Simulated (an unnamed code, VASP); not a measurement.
**Cross-check of TiSe2 between VASP and the unnamed code**

One calculation is typed for both programs; each brings its own data sets and cutoff. How far apart do they land?

Program: the unnamed code. Level of theory: plane waves, with VASP 6.6.1 beside it; single point at HSE06. Results are calculated unless marked as measured.

## (1) The structure

It takes space group P-3m1 (No. 164, trigonal). The conventional cell has a = 3.617 Å, b = 3.617 Å, c = 6.141 Å, α = 90.00°, β = 90.00°, γ = 120.00°. Nearest to Se lie 3 Ti at 2.61 Å. Nearest to Ti lie 6 Se at 2.61 Å. Farther neighbours and most contacts between anions are not listed.

## (2) VASP: single point, HSE06

A single point gives forces, pressure and levels at one fixed geometry, so differences don't come from the geometry; what else differs is listed under the comparison.

Lines of VASP's logs that name or quote its potential files are left out.

The run reads the wave functions of an earlier VASP run, which isn't shown here.

INCAR

```
SYSTEM = TiSe2
PREC = Accurate
ENCUT = 430
EDIFF = 1E-06
NELM = 100
ISMEAR = 0
SIGMA = 0.05
LREAL = .FALSE.
ALGO = Normal
LHFCALC = .TRUE.
AEXX = 0.25
GGA = PE
HFSCREEN = 0.2
LASPH = .TRUE.
NBANDS = 18
PRECFOCK = Fast
LWAVE = .FALSE.
LCHARG = .FALSE.
KPAR = 4
```

POSCAR

```
TiSe2
1.0
    3.6166530546      0.0000000000      0.0000000000
   -1.8083265273      3.1321134220      0.0000000000
    0.0000000000      0.0000000000      6.1409459671
Se Ti
2 1
Direct
    0.6666666667      0.3333333333      0.7448000000
    0.3333333333      0.6666666667      0.2552000000
    0.0000000000      0.0000000000      0.0000000000
```

KPOINTS

```
Automatic mesh
0
Gamma
5 5 3
0 0 0
```

PAW data sets: Se_GW and Ti_sv_GW (PBE family, release 64).

Command:

```console
> mpirun -np 4 vasp_std
```

Numbers of over 12 decimals in the logs are rounded to 6 here.

The log of the run:

```text
[banner, memory and clock lines left out]
running    4 mpi-ranks, on    1 nodes
 distrk:  each k-point on    1 cores,    4 groups
 distr:  one band on    1 cores,    1 groups

 POSCAR found type information on POSCAR SeTi
 POSCAR found :  2 types and       3 ions
 LDA part: xc-table for (Slater+PW92), standard interpolation
 found WAVECAR, reading the header
 POSCAR, INCAR and KPOINTS ok, starting setup
 FFT: planning ... GRIDC
 FFT: planning ... GRID_SOFT
 FFT: planning ... GRID
 reading WAVECAR
 the WAVECAR file was read successfully
 initial charge from wavefunction
 entering main loop
       N       E                     dE             d eps       ncg     rms          rms(c)
DAV:   1    -0.244537710551E+02   -0.24454E+02   -0.25192E+00   658   0.245E+01    0.319E+00
DAV:   2    -0.241611685044E+02    0.29260E+00   -0.21806E+00   600   0.212E+01    0.169E+00
DAV:   3    -0.241730267303E+02   -0.11858E-01   -0.29009E-01   620   0.912E+00    0.469E-01
DAV:   4    -0.241883452570E+02   -0.15319E-01   -0.15266E-02   632   0.106E+00    0.361E-01
DAV:   5    -0.241865961693E+02    0.17491E-02   -0.22214E-02   612   0.220E+00    0.284E-01
DAV:   6    -0.241861052926E+02    0.49088E-03   -0.46445E-03   654   0.113E+00    0.115E-01
DAV:   7    -0.241862779403E+02   -0.17265E-03   -0.26162E-04   624   0.116E-01    0.727E-02
DAV:   8    -0.241862412658E+02    0.36674E-04   -0.35465E-04   656   0.252E-01    0.514E-02
DAV:   9    -0.241862336761E+02    0.75897E-05   -0.64354E-05   624   0.144E-01    0.252E-02
DAV:  10    -0.241862364463E+02   -0.27702E-05   -0.55249E-06   616   0.253E-02    0.150E-02
DAV:  11    -0.241862361020E+02    0.34431E-06   -0.56223E-06   480   0.327E-02
   1 F= -.24186236E+02 E0= -.24186184E+02  d E =-.104682E-03
```

From OUTCAR (step 2):

```text
ion  position               nearest neighbor table
   1  0.667  0.333  0.745-   3 2.61   3 2.61   3 2.61
   2  0.333  0.667  0.255-   3 2.61   3 2.61   3 2.61
   3  0.000  0.000  0.000-   1 2.61   2 2.61   1 2.61   2 2.61   1 2.61   2 2.61

  LATTYP: Found a hexagonal cell.
 ALAT       =     3.6166530546
 C/A-ratio  =     1.6979638009

 Subroutine GETGRP returns: Found 12 space group operations
 (whereof 12 operations were pure point group operations)

The static configuration has the point symmetry D_3d.

 Found     12 irreducible k-points:

   k-points           NKPTS =     12   k-points in BZ     NKDIM =     75   number of bands    NBANDS=     18

   dimension x,y,z NGX =    24 NGY =   24 NGZ =   42
   dimension x,y,z NGXF=    48 NGYF=   48 NGZF=   84

   ENCUT  =  430.0 eV  31.60 Ry    5.62 a.u.   6.12  6.12 10.38*2*pi/ulx,y,z

   NELECT =      24.0000    total number of electrons

 k-points in reciprocal lattice and weights: Automatic mesh
   0.00000000  0.00000000  0.00000000       0.013
   0.20000000  0.00000000  0.00000000       0.080
   0.40000000 -0.00000000  0.00000000       0.080
   0.20000000  0.20000000  0.00000000       0.080
   0.40000000  0.20000000  0.00000000       0.080
   0.00000000  0.00000000  0.33333333       0.027
   0.20000000  0.00000000  0.33333333       0.080
   0.00000000  0.20000000  0.33333333       0.080
   0.40000000 -0.00000000  0.33333333       0.080
   0.00000000  0.40000000  0.33333333       0.080
   0.20000000  0.20000000  0.33333333       0.160
   0.40000000  0.20000000  0.33333333       0.160

  exchange ACFDT corr.  =         0.00000000  see jH, gK, PRB 81, 115126

 average (electrostatic) potential at core
       1 -49.9698       2 -49.9698       3 -95.6862

 E-fermi :   4.2461

 k-point     1 :       0.0000    0.0000    0.0000
  band No.  band energies     occupation
    ...
      8       1.1252      2.00000
      9       1.1252      2.00000
     10       3.8586      2.00000
     11       4.1635      1.98053
     12       4.1636      1.98051
     13       4.8111      0.00000
     14       4.8111      0.00000
     15       5.1438      0.00000
     16       7.4283      0.00000
     17       7.4284      0.00000
    ...

 k-point     2 :       0.2000    0.0000    0.0000
  band No.  band energies     occupation
    ...
      8       0.3932      2.00000
      9       1.2027      2.00000
     10       1.4815      2.00000
     11       2.9849      2.00000
     12       3.3172      2.00000
     13       4.7874      0.00000
     14       5.6965      0.00000
     15       5.7272      0.00000
     16       7.0816      0.00000
     17       7.3278      0.00000
    ...

 k-point     3 :       0.4000   -0.0000    0.0000
  band No.  band energies     occupation
    ...
      8      -0.1856      2.00000
      9       0.1534      2.00000
     10       1.1788      2.00000
     11       1.5980      2.00000
     12       2.2844      2.00000
     13       4.4820      0.00000
     14       5.7939      0.00000
     15       6.2173      0.00000
     16       7.3460      0.00000
     17       7.6749      0.00000
    ...

  energy-cutoff  :      430.00
  volume of cell :       69.56
      direct lattice vectors                 reciprocal lattice vectors
     3.616653055  0.000000000  0.000000000     0.276498737  0.159636620  0.000000000
    -1.808326527  3.132113422  0.000000000     0.000000000  0.319273240  0.000000000
     0.000000000  0.000000000  6.140945967     0.000000000  0.000000000  0.162841361

 POSITION                                       TOTAL-FORCE (eV/Angst)
 -----------------------------------------------------------------------------------
      1.80833      1.04404      4.57378        -0.000000      0.000000      1.002926
     -0.00000      2.08808      1.56717         0.000000     -0.000000     -1.002926
      0.00000      0.00000      0.00000        -0.000000      0.000000      0.000000
 -----------------------------------------------------------------------------------
    total drift:                                0.000003      0.000003     -0.000004

  FREE ENERGIE OF THE ION-ELECTRON SYSTEM (eV)
  ---------------------------------------------------
  free  energy   TOTEN  =       -24.1862361020 eV

  energy  without entropy=      -24.1861314202  energy(sigma->0) =      -24.18618376

[... 3 further parts left out ...]
```

This run has no spin polarisation, so a moment on Ti, if there is one, isn't seen.

## (3) the unnamed code: single point, HSE06

The unnamed code runs on its default PAW (the set named soft_2) files.

The same cell, functional, mesh and smearing now go to the unnamed code, which takes its cutoff from its data sets.

input.yaml

```yaml
crystal:
  lattice:
    - [3.6166530546, 0.0, 0.0]
    - [-1.8083265273, 3.132113422, 0.0]
    - [0.0, 0.0, 6.1409459671]
  atoms:
    - { symbol: Se, position: [0.6666666667, 0.3333333333, 0.7448] }
    - { symbol: Se, position: [0.3333333333, 0.6666666667, 0.2552] }
    - { symbol: Ti, position: [0.0, 0.0, 0.0] }
hamiltonian:
  xc: { exchange: pbe, correlation: pbe, exx: { coeff: 0.25, omega: 0.2 } }
  pseudopotentials: { kind: paw }
kpoints:
  mp_grid: { grid: [5, 5, 3] }
scf:
  occupations: { method: gaussian, width: 0.05 }
  n_extra_bands: 4
output:
  forces: true
  stress: true
  eigenvalues: true
  write_density: true
  write_potential: true
  elf: true
  volumetric_format: npy
```

Command:

```console
> dft run input.yaml --threads 4 --pin off --max-ram 9216MiB --backend cpu --events-out ev --progress --plain --runs-dir out
```

The log of the run:

```text
Warning: output.stress: scf.convergence.dr2_threshold = 1e-7 eV (the SCF's general default) is looser than the 3e-10 eV advised for a printed stress (1e-10 eV for each atom of the cell: 3). What an SCF threshold leaves in a stress goes as its square root, and in the free energy as the threshold itself, and one threshold admits the most on a small cell: [figures from the program's tests cut] Set scf.convergence.dr2_threshold to 3e-10 eV or tighter. The threshold is an SCF's pass mark: one that does not reach it within its budget of iterations ends unconverged, or closes short of it on a stop that the run arms, and scf.convergence.dr2_threshold's page says what that costs each kind of run
Warning: output.stress: scf.exx.energy_threshold = 1e-6 eV is looser than the 3e-8 eV advised for a stress under a hybrid functional (1e-8 eV for each atom of the cell: 3). Every SCF of the exchange loop can meet its threshold on dr2 while the loop round them stops early: no threshold on dr2 bounds what that leaves in the stress. Set scf.exx.energy_threshold to 3e-8 eV or tighter. The threshold is the loop's pass mark: a loop that does not reach it within its budget of cycles ends unconverged, and scf.exx.energy_threshold's page has the law
scf.n_extra_bands = 4 over 22 filled bands (N_el = 44.0): the run solves 26 bands
Engine: dft, x86_64-unknown-linux-gnu
Pseudopotentials: kind: paw
Pseudopotential: Se, paw, valence charge 16, recommended cutoff 420 eV (normal), Se.paw
Pseudopotential: Ti, paw, valence charge 12, recommended cutoff 420 eV (normal), Ti.paw
Functional definition: unnamed
  parameter a_1 = 0.25
  parameter omega_1 = 0.2/angstrom
  exchange = pbe_x + (-a_1)*pbe_x_sr(omega_1) + a_1*exact_x_sr(omega_1)
  correlation = pbe_c
Crystal: 3 atoms, lattice volume = 69.563 Å³
Basis set: ecut = 420 eV, 1329 PW (Γ), exchange–correlation on 50×50×90 points (8 copies of the dense FFT grid, shifted against one another)
Bands: 26, of which v1, the nominal top of the filled ones, is band 22 counted from 1 (21 counted from 0)
Symmetry: 12 space group operations
Space group: P-3m1 (ITA 164), of the structure as read, at distance tolerance 4.1e-5 Å
k-points: 12 of 75
Non-local potential: Se, projectors of the file, l = 0: 2, l = 1: 2, l = 2: 3, l = 3: 1
Non-local potential: Ti, projectors of the file, l = 0: 3, l = 1: 2, l = 2: 3, l = 3: 1
PAW form: soft (Blöchl's): semilocal exchange-correlation on the pseudo side does not see the compensation charge
PAW frozen core: Se, regenerated for the run's functional, and the local potential with it (the file was generated under x = pbe(κ = 0.804, μ = 0.219515), c = pbe(β = 0.066725))
PAW frozen core: Ti, regenerated for the run's functional, and the local potential with it (the file was generated under x = pbe(κ = 0.804, μ = 0.219515), c = pbe(β = 0.066725))
PAW one-centre angular grid: Se, 590 points (default); XC on 64 Gauss nodes
PAW one-centre angular grid: Ti, 590 points (default); XC on 64 Gauss nodes
Initial density: superposition of atomic densities (neutral atoms: chi_scale 0, normalization atom), corrected by the library's trained network
Initial wavefunctions: pseudopotential atomic-orbital guess
Functional: x = pbe(κ = 0.804, μ = 0.219515), c = pbe(β = 0.066725), warm-up for x = pbe(κ = 0.804, μ = 0.219515) + 0.25 (exact − pbe) at short range (hse, ω = 0.2 Å⁻¹), c = pbe(β = 0.066725)
SCF iter   1: F=—  HF=-13441.099300 eV  |F-HF|=—  |Δ(HF+E_count)|=         —  Δρ=1.65e-3  dr2=1.14e-3  ethr=1.77e-3  ⟨swp⟩=5.2  Hψ=1130  notcnv=0
preconditioner: auto → none  [insulator: Δε(μ)=0.107 eV  Ē_g=6.499 eV  σ=0.050 eV  W_gap=0.70  n_scr=22 (ndim 8)  ℏωp=17.8 eV  f_vac=0.044  D(μ)=1.37/eV (n_scr^D=2)]
SCF iter   2: F=—  HF=-13441.100110 eV  |F-HF|=—  |Δ(HF+E_count)|=   8.10e-4  Δρ=7.95e-4  dr2=2.02e-4  ethr=2.60e-6  ⟨swp⟩=4.0  Hψ=966  notcnv=0
SCF iter   3: F=—  HF=-13441.100449 eV  |F-HF|=—  |Δ(HF+E_count)|=   3.39e-4  Δρ=9.46e-4  dr2=1.34e-3  ethr=4.59e-7  ⟨swp⟩=5.8  Hψ=764  notcnv=0  recentre
SCF iter   4: F=—  HF=-13441.100338 eV  |F-HF|=—  |Δ(HF+E_count)|=   1.11e-4  Δρ=4.54e-4  dr2=2.16e-4  ethr=4.59e-7  ⟨swp⟩=5.1  Hψ=731  notcnv=0
iter 5 solved again at ethr=2.41e-9 eV; its pass at ethr=4.59e-7 eV (dr2=1.06e-6 eV) is discarded
SCF iter   5: F=—  HF=-13441.100353 eV  |F-HF|=—  |Δ(HF+E_count)|=   1.49e-5  Δρ=5.20e-5  dr2=9.68e-7  ethr=2.41e-9  ⟨swp⟩=4.2  Hψ=1393  notcnv=0
SCF iter   6: F=—  HF=-13441.100354 eV  |F-HF|=—  |Δ(HF+E_count)|=   1.29e-6  Δρ=1.47e-5  dr2=1.68e-7  ethr=2.20e-9  ⟨swp⟩=3.8  Hψ=732  notcnv=0
SCF iter   7: F=—  HF=-13441.100354 eV  |F-HF|=—  |Δ(HF+E_count)|=   3.70e-8  Δρ=6.08e-6  dr2=1.78e-8  ethr=3.82e-10  ⟨swp⟩=3.3  Hψ=655  notcnv=0
SCF iter   8: F=—  HF=-13441.100354 eV  |F-HF|=—  |Δ(HF+E_count)|=   3.03e-9  Δρ=1.17e-6  dr2=9.87e-10  ethr=4.04e-11  ⟨swp⟩=4.4  Hψ=766  notcnv=0
SCF iter   9: F=-13441.100354 eV  HF=-13441.100354 eV  |F-HF|=2.91e-11  |Δ(HF+E_count)|=  8.66e-10  Δρ=2.02e-7  dr2=1.87e-11  ethr=2.24e-12  ⟨swp⟩=4.0  Hψ=745  notcnv=0
SCF 1 converged in 9 iterations: F = -13441.100354 eV  dr2 = 1.87e-11
  greatest PAW one-centre occupation: 1.000 electrons in one spin orbital (limit 2), on the Se atom at site 1 (counted from 0), in its partial waves of l = 2
[...]
preconditioner: auto → none  [insulator: Δε(μ)=0.131 eV  Ē_g=7.743 eV  σ=0.050 eV  W_gap=0.93  n_scr=22 (ndim 8)  ℏωp=17.8 eV  f_vac=0.046  D(μ)=0.37/eV (n_scr^D=0)]
[...]
SCF 4 stopped early in 5 iterations: F = -13443.651863 eV  dr2 = 8.08e-6
  Residual-converged pass: ⟨swp⟩=3.7  Hψ=841  notcnv=0  max |occ|·‖R‖ = 6.7e-6 eV (tolerance 6.7e-6 eV)  dr2=8.07e-6  dr2_onsite=1.78e-7  max |Δocc| = 1.8e-10
hybrid outer 3: dexx = +4.265e-4 eV, tail = 3.85e-4 eV, Δε = 4.07e-2 eV (about 4.81e-3 eV left of the loop's levels), ΔF = 4.26e-3 eV/Å (tail 5.04e-2)
Exchange kernel: α = 0.2500, screened, ω = 0.2000 Å⁻¹, Wigner–Seitz truncation, v(0) = 1122.9055 eV·Å³, q-mesh 5×5×3, nearest image of the exchange supercell L = 18.08 Å, pair-density grid 18×18×30, without the augmentation charges, whose exchange is taken in its separable form by FFT convolution over the k-point mesh (sized by the pseudopotential files, 24×24×45 at the most), smooth part of the exact exchange by density-matrix convolution
Frozen-core exchange: fock
[...]
preconditioner: auto → none  [insulator: Δε(μ)=0.165 eV  Ē_g=7.771 eV  σ=0.050 eV  W_gap=0.98  n_scr=22 (ndim 8)  ℏωp=17.8 eV  f_vac=0.046  D(μ)=0.13/eV (n_scr^D=0)]
[...]
SCF iter   6: F=—  HF=-13443.651926 eV  |F-HF|=—  |Δ(HF+E_count)|=   2.68e-8  Δρ=3.55e-7  dr2=1.53e-8  ethr=2.31e-12  ⟨swp⟩=6.6  Hψ=924  notcnv=0
Mixer restart at iter 6: flushing history
SCF iter   7: F=—  HF=-13443.651926 eV  |F-HF|=—  |Δ(HF+E_count)|=   1.25e-7  Δρ=5.36e-6  dr2=2.91e-8  ethr=1.00e-12  ⟨swp⟩=6.0  Hψ=861  notcnv=0
SCF iter   8: F=—  HF=-13443.651926 eV  |F-HF|=—  |Δ(HF+E_count)|=   3.44e-8  Δρ=8.86e-6  dr2=1.29e-7  ethr=1.20e-12 (applied; sched 1.00e-12)  ⟨swp⟩=5.9  Hψ=1118  notcnv=0  recentre
SCF iter   9: F=—  HF=-13443.651926 eV  |F-HF|=—  |Δ(HF+E_count)|=   2.15e-8  Δρ=2.34e-6  dr2=4.53e-9  ethr=1.15e-12 (applied; sched 1.00e-12)  ⟨swp⟩=6.0  Hψ=1121  notcnv=0
SCF iter  10: F=—  HF=-13443.651926 eV  |F-HF|=—  |Δ(HF+E_count)|=   2.35e-9  Δρ=6.01e-7  dr2=2.00e-10  ethr=1.00e-12  ⟨swp⟩=5.2  Hψ=809  notcnv=0
SCF iter  11: F=-13443.651926 eV  HF=-13443.651926 eV  |F-HF|=0.00e0  |Δ(HF+E_count)|=  3.49e-10  Δρ=4.59e-8  dr2=2.35e-12  ethr=1.00e-12  ⟨swp⟩=4.7  Hψ=709  notcnv=0
SCF 5 converged in 11 iterations: F = -13443.651926 eV  dr2 = 2.35e-12
  Residual-converged pass: ⟨swp⟩=2.9  Hψ=720  notcnv=0  max |occ|·‖R‖ = 2.3e-7 eV (tolerance 2.7e-7 eV)  dr2=2.30e-12  dr2_onsite=1.93e-13  max |Δocc| = 4.3e-14
hybrid outer 4: dexx = +1.199e-5 eV, tail = 8.73e-6 eV, Δε = 7.00e-3 eV (about 1.24e-3 eV left of the loop's levels), ΔF = 1.49e-3 eV/Å (tail 2.10e-3)
Exchange kernel: α = 0.2500, screened, ω = 0.2000 Å⁻¹, Wigner–Seitz truncation, v(0) = 1122.9055 eV·Å³, q-mesh 5×5×3, nearest image of the exchange supercell L = 18.08 Å, pair-density grid 18×18×30, without the augmentation charges, whose exchange is taken in its separable form by FFT convolution over the k-point mesh (sized by the pseudopotential files, 24×24×45 at the most), smooth part of the exact exchange by density-matrix convolution
Frozen-core exchange: fock
SCF iter   1: F=—  HF=-13443.651927 eV  |F-HF|=—  |Δ(HF+E_count)|=         —  Δρ=1.78e-6  dr2=2.93e-9  ethr=3.48e-10  ⟨swp⟩=7.2  Hψ=810  notcnv=0
preconditioner: auto → none  [insulator: Δε(μ)=0.170 eV  Ē_g=7.774 eV  σ=0.050 eV  W_gap=0.98  n_scr=22 (ndim 8)  ℏωp=17.8 eV  f_vac=0.046  D(μ)=0.11/eV (n_scr^D=0)]
SCF iter   2: F=—  HF=-13443.651927 eV  |F-HF|=—  |Δ(HF+E_count)|=   2.27e-9  Δρ=2.22e-6  dr2=8.42e-9  ethr=6.16e-12  ⟨swp⟩=4.5  Hψ=768  notcnv=0
SCF iter   3: F=-13443.651927 eV  HF=-13443.651927 eV  |F-HF|=2.18e-10  |Δ(HF+E_count)|=   1.31e-9  Δρ=5.96e-7  dr2=2.93e-10  ethr=6.16e-12  ⟨swp⟩=4.8  Hψ=685  notcnv=0
SCF 6 converged in 3 iterations: F = -13443.651927 eV  dr2 = 2.93e-10
  Residual-converged pass: ⟨swp⟩=3.2  Hψ=829  notcnv=0  max |occ|·‖R‖ = 2.4e-7 eV (tolerance 2.7e-7 eV)  dr2=3.04e-10  dr2_onsite=3.01e-11  max |Δocc| = 3.9e-14
hybrid outer 5: dexx = +1.810e-9 eV, tail = 6.64e-10 eV, Δε = 5.82e-5 eV (about 1.32e-5 eV left of the loop's levels), ΔF = 7.58e-5 eV/Å (tail 1.81e-4)
hybrid SCF converged: 5 outer / 43 inner (+9 warm-up), last move |dexx| = 1.81e-9 eV, tail = 6.64e-10 eV
Stability not checked: this state was not tested for a lower state beside it, because the functional holds exact exchange (a hybrid, or Hartree-Fock), whose exchange loop this test does not read (fock_operator; see scf.lower_state_search)
Free energy (F): -13443.651927 eV
Frozen-core exchange: fock
Harris-Foulkes:  -13443.651927 eV  (|F-HF|=2.18e-10)
Internal energy: -13443.651784 eV  (E = F + TS)
E sigma→0 (E₀):  -13443.651855 eV
Entropy (-TS):   -0.000143 eV (-0.048 meV/atom)
Fermi energy:    8.824512 eV
--- Per-component energies (eV) ---
  E_band       = -1092.479103
  E_kinetic    = 503.573097
  E_local      = -5929.214902  (includes V_loc(G=0)·N_el)
  E_nonlocal   = -1189.475070
  E_hartree    = 2845.972628
  E_xc         = -245.796046
  E_vxc        = -254.535677  (∫ρ·V_xc dr)
  E_exx        = -176.441075  (= α·E_x^exact, valence–valence)
  E_paw        = -4749.949481  (= ΣΔE_a)
  E_vpaw       = 438.111720  (= ΣTr[D̂ρ^β])
  E_aug_tail   = -0.001066  (compensation charges beyond the density's cutoff)
  E_ewald      = -4500.005640
  E_core_change = -2.314228  (= ΣΔE_core)
  E_smearing   = -0.000143  (= −TS)
  E_closure    = -0.000000  (closes the sum)
  Σ components = -13443.651927   (vs F -13443.651927, Δ=0.00e0)
--- Forces (eV/Å), atoms counted from 1 ---
  atom   1  Se     0.00000000    -0.00000000     0.98833674
  atom   2  Se    -0.00000000     0.00000000    -0.98833674
  atom   3  Ti    -0.00000000     0.00000000     0.00000000
  max |Σ_I F_I| component: 6.94e-18 eV/Å
--- Stress (GPa, compression-positive) ---
       -4.297676      -0.000000       0.000000
        0.000000      -4.297676      -0.000000
        0.000000      -0.000000      -5.507408
  P = ⅓ Tr σ = -4.7009 GPa (-47.009 kbar)
--- Band table (eV; the first three rows and the last of 12) ---
  k-point 0: bands = [... 18 lower, 5.7012, 8.4372, 8.7467, 8.7467, 9.3873, 9.3873, 9.7184, 12.0117]
  k-point 1: bands = [... 18 lower, 5.7402, 6.5350, 8.5870, 8.5870, 9.3825, 9.3825, 10.1471, 12.2405]
  k-point 2: bands = [... 18 lower, 5.7785, 6.0590, 7.5626, 7.8930, 9.3632, 10.2753, 10.3056, 11.6676]
  k-point 11: bands = [... 18 lower, 5.0380, 5.3301, 5.8239, 6.2520, 9.7633, 10.4419, 10.5991, 11.4819]
```

Elapsed: 9.8 s, on 4 threads of AMD EPYC 9B45 (Zen 5), shared host; peak memory 1.3 GiB.

The run ends at a pressure of -4.70 GPa, with forces up to 0.99 eV/Å.

## (4) Side by side

Known differences besides the potentials themselves: exact exchange at q = 0 is treated differently, which shows on coarse meshes; VASP keeps PBE cores, the unnamed code makes them for the functional; the data sets hold 44 valence electrons in the unnamed code (default PAW (the set named soft_2) files) and 24 in VASP; the cutoff is 420 eV in the unnamed code and 430 eV in VASP; VASP takes a coarser grid for exact exchange (PRECFOCK = Fast). Total energies have different zeros and are not compared.

Compared:

```tsv
quantity	unnamed code	VASP	difference
gap on the k mesh (eV)	0.170	0.179	-0.009
```

Forces (eV/Å; atoms numbered as in POSCAR):

```tsv
atom	unnamed code x, y, z	VASP x, y, z
Se1	0.000, 0.000, 0.988	0.000, 0.000, 1.003
Se2	0.000, 0.000, -0.988	0.000, 0.000, -1.003
Ti3	0.000, 0.000, 0.000	0.000, 0.000, 0.000
```

The forces differ by 6.9 meV/Å r.m.s., which is 1.5 % of the r.m.s. force of 0.47 eV/Å (both taken over all components). A gap on the mesh is an upper bound, since the band edges may lie between its points.

## (5) Outcome

```
r.m.s. force difference (single point, HSE06) : 1.5 % of the r.m.s. force
```

**Reading.** The r.m.s. force difference is 1.5 % of the r.m.s. force (single point, HSE06), within the 3 % picked in this series as the mark of a large difference. How closely two codes agree says nothing of how well the functional describes the real material.

[Lines on the potential files, build, host, timing and source positions are cut from VASP's logs without a mark.]

[Logs are printed without paths, hosts, clocks, repeated set-up lines and the standing remarks that a program may print on its own settings, such as how far it seeks lower states.]

[Hosts, paths, dates, database ids (printed as entryN), source tags and the programs' standing remarks are cut or masked in the printed files.]
